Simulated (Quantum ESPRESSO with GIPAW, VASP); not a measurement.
# Do plane-wave codes agree on the shieldings of NaCl?

The database entry behind the starting cell differs from later determinations by our own check (an axis about 0.4 % short against later determinations), so it need not match the best structure at ambient conditions.

The same structure and functional (PBE) go through two programs with their own PAW files. All values are calculated, scalar-relativistic and without spin-orbit coupling, include the cores, and leave out the macroscopic shape term.

Space group Fm-3m (No. 225); atoms are numbered in the order of the file.

```xyz
2
Lattice="0.0000 2.8100 2.8100 2.8100 0.0000 2.8100 2.8100 2.8100 0.0000" Properties=species:S:1:pos:R:3 pbc="T T T"
Cl    2.8100    2.8100    2.8100
Na    0.0000    0.0000    0.0000
```

- VASP 6.6.1: LCHIMAG, datasets Cl and Na_pv (PBE 64), 370 eV, mesh 6×6×6
- gipaw.x (a patched development version of Quantum ESPRESSO): pslibrary recipes Cl n and Na spn, 75 Ry, mesh 7×7×7

Q: What shieldings come out, and where do the programs part?

```csv
site,like atoms,σ VASP (ppm),σ gipaw.x (ppm)
Cl1,1,965.8,964.3
Na2,1,538.8,537.2
```

VASP and gipaw.x, which both use linear response, differ by +1.6 ppm on Na2 and by +1.5 ppm on Cl1, the extremes here. VASP's shape term for a sphere would add 9.5 ppm to every site.

Wall times in the study that this comes from, which may hold more runs than are used here (PBE, NaCl, 2 atoms), on shared hosts:

| program | run | k-mesh | cutoff | hardware | wall time |
| --- | --- | --- | --- | --- | --- |
| Quantum ESPRESSO's pw.x | SCF | 7×7×7 | 75 Ry | 4 MPI ranks of Intel Xeon 6975P-C (Granite Rapids) | 9.3 s |
| Quantum ESPRESSO's gipaw.x | NMR shieldings | 7×7×7 | 75 Ry | 4 MPI ranks of Intel Xeon 6975P-C (Granite Rapids) | 55 s |
| VASP | NMR shieldings and field gradients | 6×6×6 | 370 eV | 4 MPI ranks of AMD EPYC 7R43 (Zen 3) | not given |

Each time is that of one step. Some steps read the files of earlier runs, which need not all be listed here.

[Logs are printed without paths, hosts, clocks, repeated set-up lines and the standing remarks that a program may print on its own settings, such as how far it seeks lower states.]

[Hosts, paths, dates, database ids (printed as entryN), source tags and the programs' standing remarks are cut or masked in the printed files.]

[This study's Quantum ESPRESSO runs used a patched development version (8.0dev).]
